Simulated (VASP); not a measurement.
**RbMgF3 in VASP 6.6.1, single-point calculation**

INCAR

```
ISMEAR = -1
ENCUT = 520
EDIFF = 1E-7
LASPH = .TRUE.
NBANDS = 24
PREC = Accurate
SIGMA = 0.02
LWAVE = .FALSE.
ISIF = 2
LCHARG = .FALSE.
LREAL = .FALSE.
GGA = PE
NSW = 0
NELM = 93
IBRION = -1
```

KPOINTS

```
KPOINTS created by Atomic Simulation Environment
0
Gamma
1 1 1
0 0 0
```

POSCAR

```
Rb Mg F
 1.0000000000000000
     4.0265010891999999    0.0000000000000000    0.0000000000000000
     0.0000000000000000    4.0265010891999999    0.0000000000000000
     0.0000000000000000    0.0000000000000000    4.0593820841000001
 Rb  Mg  F
   1   1   3
Cartesian
  0.0000000000000000  0.0000000000000000  0.0000000000000000
  2.0132505446000000  2.0132505446000000  2.0296910420500001
  0.0000000000000000  2.0132505446000000  2.0296910420500001
  2.0132505446000000  0.0000000000000000  2.0296910420500001
  2.0132505446000000  2.0132505446000000  0.0000000000000000
```

The recommended PBE PAW datasets give the neutral cell 32 valence electrons.

Command

```
mpirun -np 1 vasp_std
```

OSZICAR

```
N       E                     dE             d eps       ncg     rms          rms(c)
DAV:   1     0.184155171016E+03    0.18416E+03   -0.17269E+04    48   0.126E+03
DAV:   2    -0.132097781128E+02   -0.19736E+03   -0.18446E+03    72   0.273E+02
DAV:   3    -0.234229174755E+02   -0.10213E+02   -0.10123E+02    64   0.590E+01
DAV:   4    -0.235027822085E+02   -0.79865E-01   -0.79858E-01    56   0.564E+00
DAV:   5    -0.235044964312E+02   -0.17142E-02   -0.17142E-02    72   0.688E-01    0.112E+01
DAV:   6    -0.203927484128E+02    0.31117E+01   -0.12382E+01    48   0.277E+01    0.658E+00
DAV:   7    -0.204154835011E+02   -0.22735E-01   -0.71666E-01    56   0.546E+00    0.332E+00
DAV:   8    -0.204326673676E+02   -0.17184E-01   -0.59194E-02    48   0.237E+00    0.829E-01
DAV:   9    -0.204327848381E+02   -0.11747E-03   -0.15938E-02    64   0.100E+00    0.118E-01
DAV:  10    -0.204332387371E+02   -0.45390E-03   -0.22498E-03    48   0.284E-01    0.494E-02
DAV:  11    -0.204332296057E+02    0.91314E-05   -0.85418E-05    64   0.715E-02    0.263E-02
DAV:  12    -0.204332285041E+02    0.11016E-05   -0.80063E-06    56   0.178E-02    0.789E-03
DAV:  13    -0.204332282385E+02    0.26558E-06   -0.12161E-06    64   0.787E-03    0.319E-03
DAV:  14    -0.204332281491E+02    0.89356E-07   -0.15453E-07    48   0.298E-03
   1 F= -.20433228E+02 E0= -.20433228E+02  d E =-.939121E-11
```

It converged. Results: gap between bands v and c on the k mesh 7.27 eV; least direct gap on the k mesh 7.27 eV; pressure 20.9 GPa. Band v is the last that the valence electrons fill when counted band by band, and c is the next.

What is wrong with this input?

One k point for a small cell. On sound settings PBE gives a gap of 7.44 eV on its mesh and a pressure of 4.8 GPa for the intended cell. This run's energy (σ→0) differs from it by 726 meV an atom.

Run time: the VASP run behind this (5 atoms in its input) needed 5.7 s on one MPI rank of Intel Xeon Platinum 8488C. The host was shared, so the time is rough.
